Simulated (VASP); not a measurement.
# Native point defects of InSe, part 11 of 12

Aim: formation energies of the vacancies and antisites of InSe, in the two limits of its composition. The start is a cell from a database of measured crystal structures.

VASP 6.6.1, plane waves and PAW; the level of theory is named at each step.

So far, formation energy of the neutral defect (eV): step 11 (energies of this defect, 31 atoms, defect vacancy, element In) 2.90; step 15 (this defect's formation energies, 31 atoms, defect vacancy, element Se) 2.19; step 18 (energies of this defect, 32 atoms, defect substitution, element Se) 2.31.

The database entry behind the starting cell differs from later determinations by our own check (c about 1.7 % long), so it need not match the best structure at ambient conditions.

### Step 19. The defect cell, 32 atoms, charge 0, defect Se on the In site

This step: PBEsol, spin-polarised, with small moments to start from; plane waves and PAW (Se, In) (VASP 6.6.1).

System of this step: In15Se17. The cell holds 32 atoms: 17 Se and 15 In. Cell: a = 8.057 Å, b = 8.057 Å, c = 17.014 Å, α = 90.0°, β = 90.0°, γ = 120.0°. It derives from InSe. Nearest the centre at fractional (0.333, 0.167, 0.831): Se1 at 0.02 Å, Se7 at 2.65 Å, Se6 at 2.68 Å, Se8 at 2.72 Å, In25 at 2.79 Å, In19 at 4.03 Å, In18 at 4.03 Å, In20 at 4.03 Å.

INCAR

```
SYSTEM = In15Se17
PREC = Normal
ENCUT = 300
EDIFF = 1E-05
NELM = 120
ISMEAR = 0
SIGMA = 0.05
LREAL = Auto
ALGO = Fast
GGA = PS
ISPIN = 2
MAGMOM = 0.6 0 0 0 0 0.6 0.6 0.6 0 0 0 0 0 0 0 0 0 0 0 0 0 0 0 0 0 0 0 0 0 0 0 0
LORBIT = 11
LWAVE = True
LCHARG = .TRUE.
NCORE = 8
IBRION = 2
NSW = 50
ISIF = 2
EDIFFG = -0.03
POTIM = 0.4
MAXMIX = 40
ISYM = 0
```

POSCAR

```
In15Se17
1.0
    8.0572075968      0.0000000000      0.0000000000
   -4.0286037984      6.9777464624      0.0000000000
    0.0000000000      0.0000000000     17.0140360012
Se In
17 15
Direct
    0.3335174900      0.1660987000      0.8325362800
    0.3333333300      0.1666666700      0.4070062300
    0.3333333300      0.6666666700      0.4070062300
    0.8333333300      0.1666666700      0.4070062300
    0.8333333300      0.6666666700      0.4070062300
    0.1625269400      0.3283039100      0.9100731700
    0.1655273900      0.8347477000      0.9065503100
    0.6754009000      0.3390100700      0.9081229900
    0.6666666700      0.8333333300      0.9070062300
    0.3333333300      0.1666666700      0.0929937700
    0.3333333300      0.6666666700      0.0929937700
    0.8333333300      0.1666666700      0.0929937700
    0.8333333300      0.6666666700      0.0929937700
    0.1666666700      0.3333333300      0.5929937700
    0.1666666700      0.8333333300      0.5929937700
    0.6666666700      0.3333333300      0.5929937700
    0.6666666700      0.8333333300      0.5929937700
    0.3333333300      0.6666666700      0.8314070600
    0.8333333300      0.1666666700      0.8314070600
    0.8333333300      0.6666666700      0.8314070600
    0.1666666700      0.3333333300      0.3314070600
    0.1666666700      0.8333333300      0.3314070600
    0.6666666700      0.3333333300      0.3314070600
    0.6666666700      0.8333333300      0.3314070600
    0.3368993900      0.1670708600      0.6672819700
    0.3333333300      0.6666666700      0.6685929400
    0.8333333300      0.1666666700      0.6685929400
    0.8333333300      0.6666666700      0.6685929400
    0.1666666700      0.3333333300      0.1685929400
    0.1666666700      0.8333333300      0.1685929400
    0.6666666700      0.3333333300      0.1685929400
    0.6666666700      0.8333333300      0.1685929400
```

KPOINTS

```
Automatic mesh
0
Gamma
2 2 1
0 0 0
```

The projector-augmented-wave data sets are Se and In (PBE family, release 64).

The run is started by

```
mpirun -np 8 vasp_std
```

The log of the run:

```text
[banner, memory and clock lines left out]
running    8 mpi-ranks, on    1 nodes
[...]
[... a notice as in an earlier step ...]

 [... a notice as in an earlier step ...]

 LDA part: xc-table for (Slater+PW92), standard interpolation
 POSCAR, INCAR and KPOINTS ok, starting setup
[...]
entering main loop
       N       E                     dE             d eps       ncg     rms          rms(c)
DAV:   1     0.622947222314E+03    0.62295E+03   -0.38622E+04  1480   0.828E+02
DAV:   2    -0.509278841594E+02   -0.67388E+03   -0.65093E+03  1794   0.171E+02
DAV:   3    -0.123557860058E+03   -0.72630E+02   -0.71665E+02  1704   0.609E+01
DAV:   4    -0.125719500506E+03   -0.21616E+01   -0.21306E+01  1816   0.108E+01
[...]
RMM:  15    -0.122088469547E+03   -0.21275E-03   -0.28121E-04  1477   0.290E-02    0.224E-02
RMM:  16    -0.122088509859E+03   -0.40312E-04   -0.14677E-04  1359   0.195E-02    0.148E-02
RMM:  17    -0.122088519778E+03   -0.99186E-05   -0.38129E-05  1087   0.113E-02
[...]
4 F= -.12216655E+03 E0= -.12216241E+03  d E =-.780296E-01  mag=     0.8207
   7 F= -.12220840E+03 E0= -.12220539E+03  d E =-.418545E-01  mag=     0.0161
  10 F= -.12226800E+03 E0= -.12226750E+03  d E =-.595974E-01  mag=     0.0001
  13 F= -.12233109E+03 E0= -.12233050E+03  d E =-.588908E-01  mag=     0.0016
  16 F= -.12241064E+03 E0= -.12241061E+03  d E =-.259278E-01  mag=     0.0009
  19 F= -.12243272E+03 E0= -.12243272E+03  d E =-.111361E-01  mag=    -0.0012
  22 F= -.12245025E+03 E0= -.12245025E+03  d E =-.586392E-02  mag=     0.0001
  25 F= -.12245651E+03 E0= -.12245651E+03  d E =-.492954E-02  mag=     0.0002
  28 F= -.12246096E+03 E0= -.12246096E+03  d E =-.155470E-02  mag=    -0.0002
  31 F= -.12246188E+03 E0= -.12246188E+03  d E =-.247588E-02  mag=    -0.0007
  34 F= -.12246453E+03 E0= -.12246453E+03  d E =-.104827E-02  mag=     0.0008
  37 F= -.12246490E+03 E0= -.12246490E+03  d E =-.141535E-02  mag=    -0.0001
  39 F= -.12246491E+03 E0= -.12246491E+03  d E =-.142790E-02  mag=     0.0001
  40 F= -.12246581E+03 E0= -.12246581E+03  d E =-.902191E-03  mag=    -0.0011
 trial-energy change:   -0.000902  1 .order   -0.000979   -0.001475   -0.000483
 step:   3.5276(harm=  3.5276)  dis= 0.01065  next Energy=  -122.466009 (dE=-0.110E-02)
 reached required accuracy - stopping structural energy minimisation
 writing wavefunctions
```

Wall time 17 min (8 MPI ranks of AMD EPYC 7R43, shared host); peak memory 1.1 GiB; 2.2 h of CPU time.

OUTCAR, selected parts (step 19):

```text
  Total        2.1027078      1.7326847     -0.1564544      0.0192317      0.4404826      0.0456653
  in kB        3.5219439      2.9021712     -0.2620542      0.0322123      0.7377891      0.0764874
  external PRESSURE =       2.0540203 kB  Pullay stress =       0.0000000 kB

 POSITION                                       TOTAL-FORCE (eV/Angst)
 -----------------------------------------------------------------------------------
      2.02800      1.20316     14.08838        -0.017456      0.013834     -0.002297
      2.01437      1.16354      6.92773        -0.000552      0.002294     -0.000631
     -0.01016      4.64312      6.94557         0.006349      0.002091     -0.002403
      6.04252      1.17259      6.92380         0.000605      0.000554      0.006606
      4.03832      4.64307      6.94505        -0.008405      0.005592     -0.000332
     -0.35050      2.57250     15.62045         0.010303     -0.008998      0.005150
     -2.01681      6.00222     15.09934         0.015160     -0.003382     -0.021187
      4.39374      2.57317     15.63084        -0.008928      0.013975     -0.012096
      2.01436      5.85912     15.45012         0.013072      0.000715     -0.017469
      2.01468      1.15940      1.56868        -0.001642      0.006035      0.002581
      0.00319      4.66167      1.59141        -0.002237      0.001478     -0.000727
      6.04296      1.14995      1.59953         0.003743     -0.006840     -0.001206
      4.02420      4.66138      1.59209         0.005112      0.000115     -0.001141
      0.04891      2.22585     10.11216        -0.014887     -0.006861      0.015650
[...]
-----------------------------------------------------------------------------------
    total drift:                                0.008830     -0.021195     -0.018159

  FREE ENERGIE OF THE ION-ELECTRON SYSTEM (eV)
  ---------------------------------------------------
  free  energy   TOTEN  =      -122.4658148958 eV

  energy  without entropy=     -122.4658134966  energy(sigma->0) =     -122.46581420

 magnetization (x)
# of ion       s       p       d       tot
------------------------------------------
    1       -0.000   0.000  -0.000   0.000
    2        0.000   0.000   0.000   0.000
    3        0.000   0.000   0.000   0.000
    4        0.000   0.000   0.000   0.000
    5        0.000   0.000   0.000   0.000
    6       -0.000   0.000   0.000   0.000
    7       -0.000   0.000   0.000  -0.000
    8       -0.000   0.000   0.000  -0.000
    9       -0.000   0.000  -0.000   0.000
   10       -0.000   0.000  -0.000   0.000
   11       -0.000   0.000  -0.000   0.000
   12       -0.000   0.000  -0.000   0.000
   13       -0.000   0.000  -0.000   0.000
[...]
--------------------------------------------------
tot          0.000   0.000   0.000   0.000

[... 2 parts as in an earlier step ...]

[... 2 further parts left out ...]
[key lines of the parts left out:]
E-fermi :   2.6837
```

The spin moment in the PAW sphere vanishes on all atoms.

The run ended after 40 ionic steps, 0.377 eV below its first step, once the forces on the free atoms met EDIFFG = -0.03.

The 4 first neighbours (In and Se) lie 2.69 Å from the site on average (2.66 to 2.77) in the perfect crystal and 2.84 Å on average from the atom on it after the relaxation (+5.8 %, spread from 2.40 to 3.14 Å).

Levels at the Fermi energy are partly filled: the carrier is shared among close levels or spread over a band.

### Step 20. The defect cell, 32 atoms, charge -1, defect Se on the In site

This step: PBEsol; plane waves and PAW (Se, In) (VASP 6.6.1).

This cell carries charge -1, set by NELECT and balanced by a uniform background.

Edit INCAR of step 19 so:

```diff
@@ -10,7 +10,6 @@
 GGA = PS
-ISPIN = 2
-MAGMOM = 0.6 0 0 0 0 0.6 0.6 0.6 0 0 0 0 0 0 0 0 0 0 0 0 0 0 0 0 0 0 0 0 0 0 0 0
+NELECT = 148
 LORBIT = 11
 LWAVE = True
-LCHARG = .TRUE.
+LCHARG = .FALSE.
 NCORE = 8
```

Edit POSCAR of step 19 so:

```diff
@@ -8,3 +8,3 @@
 Direct
-    0.3335174900      0.1660987000      0.8325362800
+    0.3363863000      0.1701991200      0.8319897000
     0.3333333300      0.1666666700      0.4070062300
@@ -13,5 +13,5 @@
     0.8333333300      0.6666666700      0.4070062300
-    0.1625269400      0.3283039100      0.9100731700
-    0.1655273900      0.8347477000      0.9065503100
-    0.6754009000      0.3390100700      0.9081229900
+    0.1674545300      0.3345061700      0.9052743900
+    0.1629725500      0.8341914200      0.9061832400
+    0.6691762700      0.3365988000      0.9040990100
     0.6666666700      0.8333333300      0.9070062300
@@ -32,3 +32,3 @@
     0.6666666700      0.8333333300      0.3314070600
-    0.3368993900      0.1670708600      0.6672819700
+    0.3191778700      0.1585450800      0.6682847800
     0.3333333300      0.6666666700      0.6685929400
```

KPOINTS is that of step 19.

The run is started by

```
mpirun -np 8 vasp_std
```

The log of the run:

```text
[... set-up lines as in an earlier step ...]
 entering main loop
       N       E                     dE             d eps       ncg     rms          rms(c)
DAV:   1     0.636267563233E+03    0.63627E+03   -0.39226E+04   736   0.838E+02
DAV:   2    -0.467934620336E+02   -0.68306E+03   -0.66089E+03   896   0.172E+02
DAV:   3    -0.120589978162E+03   -0.73797E+02   -0.72787E+02   856   0.614E+01
DAV:   4    -0.122858482352E+03   -0.22685E+01   -0.22332E+01   888   0.110E+01
DAV:   5    -0.122935421251E+03   -0.76939E-01   -0.76123E-01   936   0.173E+00BRMIX: very serious problems
 the old and the new charge density differ
 old charge density:   147.00000 new  148.00000
    0.196E+01
RMM:   6    -0.119418452381E+03    0.35170E+01   -0.59154E+00   728   0.406E+00    0.116E+01
RMM:   7    -0.119127641194E+03    0.29081E+00   -0.66928E+00   728   0.394E+00    0.266E+00
RMM:   8    -0.118890907641E+03    0.23673E+00   -0.12331E+00   728   0.225E+00    0.931E-01
RMM:   9    -0.118895164923E+03   -0.42573E-02   -0.14053E-01   735   0.880E-01    0.469E-01
[...]
RMM:  14    -0.118892577306E+03    0.19653E-04   -0.11688E-04   696   0.213E-02    0.254E-02
RMM:  15    -0.118892570098E+03    0.72075E-05   -0.10671E-04   664   0.167E-02    0.500E-03
RMM:  16    -0.118892571858E+03   -0.17596E-05   -0.20753E-05   462   0.839E-03
   1 F= -.11889257E+03 E0= -.11888540E+03  d E =-.118893E+03
[... from here on, the cycles between the ionic steps are left out ...]
   2 F= -.11905269E+03 E0= -.11904940E+03  d E =-.160121E+00
   5 F= -.11921468E+03 E0= -.11920911E+03  d E =-.407017E-01
   9 F= -.11924523E+03 E0= -.11923956E+03  d E =-.509343E-02
  13 F= -.11929406E+03 E0= -.11929046E+03  d E =-.461279E-01
  17 F= -.11935784E+03 E0= -.11935595E+03  d E =-.109908E+00
  21 F= -.11936884E+03 E0= -.11936772E+03  d E =-.109973E-01
  25 F= -.11943666E+03 E0= -.11943476E+03  d E =-.678171E-01
  29 F= -.11948363E+03 E0= -.11948137E+03  d E =-.143538E-01
  33 F= -.11951420E+03 E0= -.11951003E+03  d E =-.305734E-01
  37 F= -.11953771E+03 E0= -.11953348E+03  d E =-.235078E-01
  41 F= -.11960278E+03 E0= -.11959931E+03  d E =-.348855E-01
  45 F= -.11965953E+03 E0= -.11965935E+03  d E =-.460998E-01
  49 F= -.11974365E+03 E0= -.11974365E+03  d E =-.411623E-01
  50 F= -.11976820E+03 E0= -.11976820E+03  d E =-.245573E-01
 trial-energy change:   -0.024557  1 .order   -0.024440   -0.030279   -0.018600
 step:   4.1254(harm=  4.4724)  dis= 0.03705  next Energy=  -119.781462 (dE=-0.378E-01)
 writing wavefunctions
```

Wall time 6.6 min (8 MPI ranks); peak memory 0.93 GiB.

From OUTCAR (step 20):

```text
 ion  position               nearest neighbor table
   1  0.336  0.170  0.832-   8 2.63   6 2.64   7 2.66  25 2.79
   2  0.333  0.167  0.407-  21 2.66  23 2.66  22 2.66
   3  0.333  0.667  0.407-  22 2.66  24 2.66  21 2.66
   4  0.833  0.167  0.407-  23 2.66  21 2.66  24 2.66
   5  0.833  0.667  0.407-  24 2.66  22 2.66  23 2.66
   6  0.167  0.335  0.905-  18 2.64   1 2.64  19 2.65
   7  0.163  0.834  0.906-  20 2.63   1 2.66  18 2.68
   8  0.669  0.337  0.904-  20 2.61   1 2.63  19 2.64
   9  0.667  0.833  0.907-  20 2.66  18 2.66  19 2.66
  10  0.333  0.167  0.093-  29 2.66  31 2.66  30 2.66
  11  0.333  0.667  0.093-  30 2.66  32 2.66  29 2.66
  12  0.833  0.167  0.093-  31 2.66  29 2.66  32 2.66
  13  0.833  0.667  0.093-  32 2.66  30 2.66  31 2.66
  14  0.167  0.333  0.593-  25 2.62  27 2.66  26 2.66
  15  0.167  0.833  0.593-  25 2.61  26 2.66  28 2.66
[...]
31  0.667  0.333  0.169-  12 2.66  10 2.66  13 2.66  23 2.77
  32  0.667  0.833  0.169-  13 2.66  11 2.66  12 2.66  24 2.77

 k-point     1 :       0.0000    0.0000    0.0000
  band No.  band energies     occupation
    ...
     70       1.7792      2.00000
     71       1.8020      2.00000
     72       2.1280      2.00000
     73       2.4326      2.00000
     74       2.6637      1.99999
     75       2.9726      0.00002
     76       3.5929      0.00000
     77       3.6379      0.00000
     78       3.6958      0.00000
     79       3.7074      0.00000
    ...

  Total        9.1749977      9.2526537      7.6385394     -0.7309361     -0.5089023     -1.2545615
  in kB       15.3677208     15.4977912     12.7942201     -1.2242861     -0.8523892     -2.1013357
  external PRESSURE =      14.5532440 kB  Pullay stress =       0.0000000 kB

 POSITION                                       TOTAL-FORCE (eV/Angst)
 -----------------------------------------------------------------------------------
      1.87795      1.89199     13.50931         0.076960      0.075925     -0.028841
      2.00963      1.15073      6.89153         0.004751      0.009674      0.039585
     -0.00697      4.64762      6.88991        -0.014902      0.022397      0.058269
      6.05226      1.17697      6.95683         0.004181     -0.021961     -0.019297
      4.03868      4.67578      6.91099         0.000761      0.008978      0.047116
     -0.59376      2.27046     15.78959        -0.052826      0.088895      0.049552
     -2.08121      5.95296     15.75370        -0.029089     -0.056215     -0.160603
      3.83549      2.10037     14.86154        -0.014915     -0.096287      0.112163
      1.95564      5.64925     15.43715         0.047013      0.080756      0.005757
      2.02109      1.17020      1.55927        -0.009647      0.004675      0.025466
      0.00677      4.63410      1.55643        -0.003142     -0.000106      0.021186
      6.01364      1.15678      1.55682         0.014820     -0.026052      0.061014
      3.99161      4.63404      1.58151         0.002837      0.000902     -0.005249
      0.08739      2.36405     10.10684        -0.022092      0.032272     -0.095418
[...]
-----------------------------------------------------------------------------------
    total drift:                               -0.039344      0.004904     -0.024731

  FREE ENERGIE OF THE ION-ELECTRON SYSTEM (eV)
  ---------------------------------------------------
  free  energy   TOTEN  =      -119.7682049525 eV

  energy  without entropy=     -119.7682034971  energy(sigma->0) =     -119.76820422

[... 5 parts as in an earlier step ...]

[... 8 further parts left out ...]
[key lines of the parts left out:]
E-fermi :   2.8210
```

Relaxation path (22 of 50):

```tsv
step	energy less that of the first step (eV)	largest force (eV/Å)
1	0.0000	1.2097
3	-0.2788	0.5397
6	-0.3376	0.2388
8	-0.3476	0.1133
10	-0.3554	0.1832
13	-0.4015	0.3963
15	-0.3567	0.6195
17	-0.4653	0.4137
20	-0.4718	0.3565
22	-0.4823	0.3203
24	-0.5240	0.2601
27	-0.5767	0.2510
29	-0.5911	0.1866
31	-0.6188	0.1694
34	-0.6290	0.2404
36	-0.6360	0.3334
38	-0.6582	0.1900
41	-0.7102	0.2731
43	-0.7209	0.3576
45	-0.7670	0.4075
48	-0.8358	0.2567
50	-0.8756	0.1726
```

The atoms that moved most (Å):

```tsv
atom	dx	dy	dz	length
Se1	-0.147	0.704	-0.646	0.967
Se6	-0.595	-0.064	0.387	0.713
Se8	-0.200	-0.248	-0.521	0.611
In25	0.368	0.142	-0.344	0.523
In18	-0.283	-0.130	0.374	0.487
Se16	0.318	0.164	-0.086	0.368
Se7	-0.034	0.132	0.336	0.363
In26	-0.008	-0.095	0.345	0.357
```

The relaxed structure:

```
Se In
1.0
     8.05721    0.00000    0.00000
    -4.02860    6.97775    0.00000
     0.00000    0.00000   17.01404
Se In
17 15
Direct
  0.36865 0.27115 0.79401
  0.33188 0.16491 0.40505
  0.33217 0.66606 0.40495
  0.83550 0.16867 0.40889
  0.83630 0.67010 0.40619
  0.08900 0.32539 0.92803
  0.16826 0.85314 0.92592
  0.62654 0.30101 0.87349
  0.64752 0.80961 0.90732
  0.33469 0.16770 0.09165
  0.33290 0.66413 0.09148
  0.82926 0.16578 0.09150
  0.82747 0.66412 0.09295
  0.18025 0.33880 0.59403
  0.17895 0.82708 0.59640
  0.71788 0.35683 0.58794
  0.64994 0.80481 0.60081
  0.28890 0.64810 0.85340
  0.83267 0.13410 0.82530
  0.85959 0.67560 0.84425
  0.16511 0.33269 0.32984
  0.16682 0.83274 0.32795
  0.66933 0.33508 0.33212
  0.66858 0.83740 0.33118
  0.37502 0.17893 0.64809
  0.32562 0.65311 0.68885
  0.84200 0.15035 0.66397
  0.84946 0.67435 0.67983
  0.16402 0.33062 0.16670
  0.16426 0.83122 0.16439
  0.66555 0.33171 0.16953
  0.66439 0.83541 0.16880
```

The run used up its steps with a largest force of 0.17 eV/Å at its last finished step, so it is continued.

[end of part 11 of 12]

[Lines on the potential files, build, host, timing and source positions are cut from VASP's logs without a mark.]

[Logs are printed without paths, hosts, clocks, repeated set-up lines and the standing remarks that a program may print on its own settings, such as how far it seeks lower states.]

[Hosts, paths, dates, database ids (printed as entryN), source tags and the programs' standing remarks are cut or masked in the printed files.]

[In band tables of VASP the shares of atoms and orbitals are scaled to a sum of 1 inside the atoms' spheres.]

[Runs that stopped without an error message from VASP are left out.]
